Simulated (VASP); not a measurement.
# SrAl2H2 (P-3m1) in VASP: notebook, part 3 of 3

VASP 6.6.1.

## 4. Relaxation of cell and atoms, PBEsol, target pressure 30 GPa, at which the enthalpy is minimised

INCAR

```
SYSTEM = SrAl2H2
ALGO = Normal
EDIFF = 1E-6
EDIFFG = -0.01
ENCUT = 600
GGA = PS
IBRION = 2
ISIF = 3
ISMEAR = -1
LASPH = .True.
LCHARG = .False.
LREAL = .False.
LWAVE = .False.
NELM = 100
NSW = 80
PREC = Accurate
PSTRESS = 300.0
SIGMA = 0.15
```

KPOINTS

```
k-points
0
Gamma
  5 5 4
  0 0 0
```

POSCAR

```
SrAl2H2
1.0
    4.5253000000      0.0000000000      0.0000000000
   -2.2626500000      3.9190250000      0.0000000000
    0.0000000000      0.0000000000      4.7214000000
Sr Al H
1 2 2
Direct
    0.0000000000      0.0000000000      0.0000000000
    0.3333333333      0.6666666667      0.4589000000
    0.6666666667      0.3333333333      0.5411000000
    0.3333333333      0.6666666667      0.0976000000
    0.6666666667      0.3333333333      0.9024000000
```

Potentials or basis: VASP PAW PBE potentials, release 64 (Sr_sv, Al, H).

Launch:

```console
$ cat potpaw_PBE.64/Sr_sv/POTCAR potpaw_PBE.64/Al/POTCAR potpaw_PBE.64/H/POTCAR > POTCAR
$ mpirun -np 1 vasp_std > vasp.out
```

OUTCAR:

```text
SYSTEM = SrAl2H2
   EDIFF = 1E-6
   EDIFFG = -0.01
   ENCUT = 600
   GGA = PS
   IBRION = 2
   ISIF = 3
   ISMEAR = -1
   LASPH = .True.
   LREAL = .False.
   NELM = 100
   NSW = 80
   PREC = Accurate
   PSTRESS = 300.0

 ion  position               nearest neighbor table
   1  0.000  0.000  0.000-   4 2.65   5 2.65   5 2.65   4 2.65   5 2.65   4 2.65   2 3.39   3 3.39
                             2 3.39   3 3.39   3 3.39   2 3.39   3 3.65   2 3.65   3 3.65   2 3.65
   2  0.333  0.667  0.459-   4 1.71   3 2.64   3 2.64   3 2.64   1 3.39   1 3.39   1 3.39   1 3.65
                             1 3.65   1 3.65
   3  0.667  0.333  0.541-   5 1.71   2 2.64   2 2.64   2 2.64   1 3.39   1 3.39   1 3.39   1 3.65
                             1 3.65   1 3.65
   4  0.333  0.667  0.098-   2 1.71   1 2.65   1 2.65   1 2.65
   5  0.667  0.333  0.902-   3 1.71   1 2.65   1 2.65   1 2.65

  LATTYP: Found a hexagonal cell.
 ALAT       =     4.5253000000
 C/A-ratio  =     1.0433341436

  Lattice vectors:

 A1 = (   4.5253000000,   0.0000000000,   0.0000000000)
 A2 = (  -2.2626500000,   3.9190250000,   0.0000000000)
 A3 = (   0.0000000000,   0.0000000000,   4.7214000000)

Analysis of symmetry for initial positions (statically):
=====================================================================
 Subroutine PRICEL returns:
 Original cell was already a primitive cell.

 Routine SETGRP: Setting up the symmetry group for a
 hexagonal supercell.

 Subroutine GETGRP returns: Found 12 space group operations
 (whereof 12 operations were pure point group operations)
 out of a pool of 24 trial point group operations.
[... 168 lines left out ...]
 Fermi energy:         3.9457325791

 k-point     1 :       0.0000    0.0000    0.0000
  band No.  band energies     occupation
      1     -31.6140      2.00000
      2     -13.6727      2.00000
      3     -13.6221      2.00000
      4     -13.6221      2.00000
      5      -4.7409      2.00000
      6      -0.1901      2.00000
      7       0.6808      2.00000
      8       3.4564      1.92621
      9       3.4564      1.92621
     10       4.3972      0.09399
     11       6.7323      0.00000
     12       6.7323      0.00000
     13       7.7794      0.00000
[... 372 lines left out ...]
  energy  without entropy=      -16.5801165807  energy(sigma->0) =      -16.59877626

  enthalpy is  TOTEN    =        -5.2977493735 eV   P V=       11.3196865733

[... ionic steps 4 to 22 ...]

--------------------------------------- Ionic step       23  -------------------------------------------

 number of electron      18.0000001 magnetization

------------------------ aborting loop because EDIFF is reached ----------------------------------------
[... 77 lines left out ...]
--------------------------------------- Ionic step       25  -------------------------------------------

 number of electron      18.0000001 magnetization

 Free energy of the ion-electron system (eV)
  ---------------------------------------------------
  ext. energy  EPLUGINS =         0.00000000
  ---------------------------------------------------
  free energy    TOTEN  =       -16.62814866 eV

  energy without entropy =      -16.58187646  energy(sigma->0) =      -16.60501256

 E-fermi :   7.1944     XC(G=0): -10.8298

 val. band max:        7.1267172581   @ k =   0.0000   0.0000   0.5000
 cond. band min:       7.3684368010   @ k =   0.0000   0.0000   0.5000
 fundamental gap:      0.2417195429
 Fermi energy:         7.1943572589

 k-point     1 :       0.0000    0.0000    0.0000
  band No.  band energies     occupation
      1     -27.6334      2.00000
      2      -9.8927      2.00000
      3      -9.8927      2.00000
      4      -9.5930      2.00000
      5      -3.7350      2.00000
      6       2.5129      2.00000
      7       4.1117      2.00000
      8       4.9868      2.00000
      9       4.9868      2.00000
     10       8.0570      0.00634
     11      10.0865      0.00000
     12      10.0865      0.00000
     13      12.0184      0.00000
[... 290 lines left out ...]
  energy  without entropy=      -16.5818764579  energy(sigma->0) =      -16.60501256

  enthalpy is  TOTEN    =        -6.0849174478 eV   P V=       10.5432312124

 reached required accuracy - stopping structural energy minimisation
```

It took 2.5 min on 1 thread of Intel Xeon 6975P-C (Granite Rapids), shared host; peak memory 0.24 GiB.

Results:

```
Free energy                                                : -16.6281 eV
Relaxed volume                                             : 11.26 Å³/atom
Relaxed cell                                               : a = 4.243 Å, b = 4.243 Å, c = 3.612 Å, α = 90.00°, β = 90.00°, γ = 120.00°
Space group after relaxing (to 0.1 Å)                      : P6/mmm (No. 191)
Energy change on relaxing (the run minimises the enthalpy) : +301.8 meV/atom
Ionic steps                                                : 25
Pressure after relaxing                                    : 30.0 GPa
Band gap on the k mesh                                     : 0.24 eV
```

Stress tensor (GPa, compression positive):
```
29.94  0.00  0.00
 0.00 29.94  0.00
 0.00  0.00 30.03
```

The path:
```
step  energy change (eV)  largest force (eV/Å)  pressure (GPa)  volume (Å³)
   1              0.0000                0.1924           -1.24        83.73
   2              4.5229                2.9010           68.46        50.06
   3              1.5199                1.6496           29.60        60.45
   4              1.5973                1.6897           30.67        60.04
   5              1.6201                0.4596           31.19        58.65
   6              1.7759                0.3103           32.21        57.72
   7              1.5753                0.2061           30.13        57.62
   8              1.4152                0.2018           28.23        57.14
   9              2.9867                3.7872           38.74        55.04
  10              1.4319                0.3745           28.66        57.07
  11              1.4703                0.3734           28.85        56.71
  12              1.4773                0.3620           28.92        56.67
  13              1.5813                0.1633           30.60        56.05
  14              1.5756                0.1566           30.53        56.08
  15              1.5233                0.1496           29.92        56.30
  16              1.4576                0.1300           29.10        56.62
  17              1.5540                0.0877           30.68        56.09
  18              1.5460                0.0912           30.58        56.13
  19              1.5268                0.0433           30.27        56.22
  20              1.5027                0.0269           29.90        56.34
  21              1.5062                0.0223           29.95        56.32
  22              1.5125                0.0133           30.06        56.29
  23              1.5169                0.0069           30.12        56.27
  24              1.5013                0.0034           29.86        56.35
  25              1.5092                0.0015           29.97        56.31
```

Final structure:
```xyz
5
Lattice="4.2429 0.0000 0.0000 -2.1215 3.6745 0.0000 0.0000 0.0000 3.6116" Properties=species:S:1:pos:R:3 pbc="T T T"
Sr    0.0000    0.0000    0.0000
Al    0.0000    2.4497    1.8058
Al    2.1215    1.2248    1.8058
H     0.0000    2.4497    0.0005
H     2.1215    1.2248    3.6111
```

Caveat: the cell is relaxed towards a set pressure, so the run minimises the enthalpy, not the energy; the volume moved by over 15 % at a fixed basis, so the end points are rough; the PAW data sets were made with another functional, which shifts forces and pressure a little; an odd mesh through Γ misses points on the zone boundary, where band edges can lie.

## 5. Relaxation of cell and atoms, PBEsol, target pressure 40 GPa, at which the enthalpy is minimised

INCAR

```
PREC = Accurate ; ENCUT = 600
EDIFF = 1E-7 ; ISMEAR = -1
SIGMA = 0.15 ; LREAL = F
LASPH = T ; NELM = 100
ALGO = Normal ; ISIF = 3
LWAVE = F ; LCHARG = F
GGA = PS ; IBRION = 2
NSW = 80 ; EDIFFG = -0.01
PSTRESS = 400.0
```

KPOINTS

```
regular mesh
0
Gamma
  5 5 4
```

POSCAR is that of step 4.

Launch:

```console
$ cat potpaw_PBE.64/Sr_sv/POTCAR potpaw_PBE.64/Al/POTCAR potpaw_PBE.64/H/POTCAR > POTCAR
$ mpirun -np 1 vasp_std > vasp.out
```

Run time: 2.6 min. Hardware: 1 thread of Intel Xeon 6975P-C (Granite Rapids), shared host; peak memory 0.25 GiB.

The run converged. Its results:

```yaml
Free_energy: -15.9721 eV
Relaxed_volume: 10.66 Å³/atom
Relaxed_cell: a = 4.170 Å, b = 4.170 Å, c = 3.539 Å, α = 90.00°, β = 90.00°, γ = 120.00°
Space_group_after_relaxing_to_0.1_Å: P6/mmm (No. 191)
Energy_change_on_relaxing_the_run_minimises_the_enthalpy: +433.1 meV/atom
Ionic_steps: 20
Pressure_after_relaxing: 40.0 GPa
Largest_force_after_relaxing: 0.005 eV/Å
Band_gap_on_the_k_mesh: 0.31 eV (least direct gap 0.39 eV)
```

Forces on the atoms (eV/Å):
```
Sr   0.000  0.000  0.000
Al   0.000  0.000  0.005
Al   0.000  0.000 -0.005
H    0.000  0.000 -0.005
H    0.000  0.000  0.005
```

Stress tensor (GPa, compression positive):
```
39.92  0.00  0.00
 0.00 39.92  0.00
 0.00  0.00 40.02
```

Step by step:
| step | energy change (eV) | largest force (eV/Å) | pressure (GPa) | volume (Å³) |
| --- | --- | --- | --- | --- |
| 1 | 0.0000 | 0.1923 | -1.25 | 83.73 |
| 2 | 9.6459 | 4.6817 | 132.56 | 41.60 |
| 3 | 2.0664 | 1.9744 | 36.96 | 57.85 |
| 4 | 2.2693 | 2.0709 | 39.66 | 56.99 |
| 5 | 2.3031 | 0.4744 | 40.39 | 55.50 |
| 6 | 2.3703 | 0.2571 | 40.85 | 55.15 |
| 7 | 2.1285 | 0.3850 | 39.02 | 54.63 |
| 8 | 2.1365 | 0.5556 | 39.31 | 53.67 |
| 9 | 2.2508 | 0.5060 | 40.55 | 53.13 |
| 10 | 2.2228 | 0.5355 | 40.24 | 53.24 |
| 11 | 2.1977 | 0.2664 | 39.92 | 53.26 |
| 12 | 2.1963 | 0.1446 | 39.92 | 53.25 |
| 13 | 2.1964 | 0.1204 | 40.19 | 53.20 |
| 14 | 2.2044 | 0.1025 | 40.42 | 53.16 |
| 15 | 2.1334 | 0.0838 | 39.42 | 53.43 |
| 16 | 2.0965 | 0.0737 | 38.89 | 53.58 |
| 17 | 2.1059 | 0.0642 | 39.04 | 53.54 |
| 18 | 2.1354 | 0.0347 | 39.51 | 53.41 |
| 19 | 2.1995 | 0.0305 | 40.43 | 53.15 |
| 20 | 2.1653 | 0.0052 | 39.95 | 53.29 |

Final structure:
```cif
data_structure
_symmetry_space_group_name_H-M 'P 1'
_symmetry_Int_Tables_number 1
_cell_length_a 4.1696
_cell_length_b 4.1696
_cell_length_c 3.5390
_cell_angle_alpha 90.000
_cell_angle_beta 90.000
_cell_angle_gamma 120.000
_cell_volume 53.29
loop_
_atom_site_label
_atom_site_type_symbol
_atom_site_fract_x
_atom_site_fract_y
_atom_site_fract_z
_atom_site_occupancy
Sr1 Sr 0.00000 0.00000 0.00000 1
Al1 Al 0.33333 0.66667 0.49992 1
Al2 Al 0.66667 0.33333 0.50008 1
H1 H 0.33333 0.66667 0.00021 1
H2 H 0.66667 0.33333 0.99979 1
```

Levels at points of the mesh, in eV from the valence-band top:
```csv
k point,band 5,band 6,band 7,band 8,band 9,band 10,band 11,band 12,band 13
"(0.00, 0.00, 0.00)",-11.12,-4.71,-3.11,-2.25,-2.25,1.13,3.18,3.18,5.05
"(0.00, 0.00, 0.50)",-8.90,-6.85,-3.96,-0.07,-0.07,0.32,0.32,0.57,0.57
```

Caveat: the cell is relaxed towards a set pressure, so the run minimises the enthalpy, not the energy; the volume moved by over 15 % at a fixed basis, so the end points are rough; the PAW data sets were made with another functional, which shifts forces and pressure a little; an odd mesh through Γ misses points on the zone boundary, where band edges can lie.

## 6. Overview

| cell | gap on the mesh (eV) | pressure (GPa) | largest force (eV/Å) |
| --- | --- | --- | --- |
| relaxed to 10 GPa | none | 10.0 | 0.01 |
| relaxed to 20 GPa | - | 20.0 | 0.01 |
| relaxed to 30 GPa | 0.24 | 30.0 | - |
| relaxed to 40 GPa | 0.31 | 40.0 | 0.01 |

Alike in all rows: task relaxation of cell and atoms; level PBEsol; potentials or basis VASP PAW PBE potentials, release 64 (Sr_sv, Al, H); no spin polarisation; k mesh 5 × 5 × 4; cutoff (eV) 600; smearing fermi-dirac 0.15 eV.

Caveats: the cell is relaxed towards a set pressure, so the run minimises the enthalpy, not the energy; the volume moved by over 15 % at a fixed basis, so the end points are rough; the PAW data sets were made with another functional, which shifts forces and pressure a little; an odd mesh through Γ misses points on the zone boundary, where band edges can lie (at least some runs).

Total energies depend on the potentials used, so only differences within one code and one set of settings carry meaning.
